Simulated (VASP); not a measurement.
TiBe7O8, 16 atoms in the cell. It takes space group P3m1 (No. 156, trigonal). Conventional cell: a = 5.397 Å, b = 5.397 Å, c = 4.378 Å, α = 90.00°, β = 90.00°, γ = 120.00°. Ti (site symmetry 3m) has 4 O at 1.91 to 1.98 Å as nearest neighbours. Be (site symmetry m) is surrounded by 4 O at 1.56 to 1.67 Å. Around Be (site symmetry m) lie 4 O at 1.56 to 1.65 Å. Around Be (site symmetry 3m) lie 4 O at 1.64 to 1.65 Å. O (site symmetry 3m) is surrounded by 3 Be at 1.62 Å. O (site symmetry m) has 4 Be at 1.64 to 1.65 Å as nearest neighbours. Around O (site symmetry m) lie 3 Be at 1.56 Å. O (site symmetry 3m) is surrounded by 4 Be at 1.65 to 1.67 Å. 

```yaml
Program: VASP 6.6.1
Task: single point
Functional: PBEsol
Potentials_or_basis: VASP PAW PBE potentials, release 64 (Ti_sv, Be, O)
Cutoff: 520 eV
k_mesh: 4 × 4 × 4
Occupations: gaussian, width 0.05 eV
Spin: collinear spin, typed start
Starting_moments: "[2.0, 0.0, 0.0, 0.0, 0.0, 0.0, 0.0, 0.0, 0.0, 0.0, 0.0, 0.0, 0.0, 0.0, 0.0, 0.0] μB"
Dipole_correction: no
Further_INCAR_settings: LREAL = Auto; ALGO = Normal; EDIFF = 1e-07; NBANDS = 55
```

Potentials or basis: VASP PAW PBE potentials, release 64 (Ti_sv, Be, O).

Run with:

```sh
$ cat potpaw_PBE.64/Ti_sv/POTCAR potpaw_PBE.64/Be/POTCAR potpaw_PBE.64/O/POTCAR > POTCAR
$ mpirun -np 1 vasp_std > vasp.out
```

Hardware: 1 thread of Intel(R) Xeon(R) Platinum 8488C (Sapphire Rapids), with other jobs on the host.

Question: Estimate the wall time of this run.

Answer: It took 3.5 min on 1 thread of Intel(R) Xeon(R) Platinum 8488C (Sapphire Rapids), on a shared host, peak memory 0.33 GiB. Counts: scf iterations 17, k points 13.
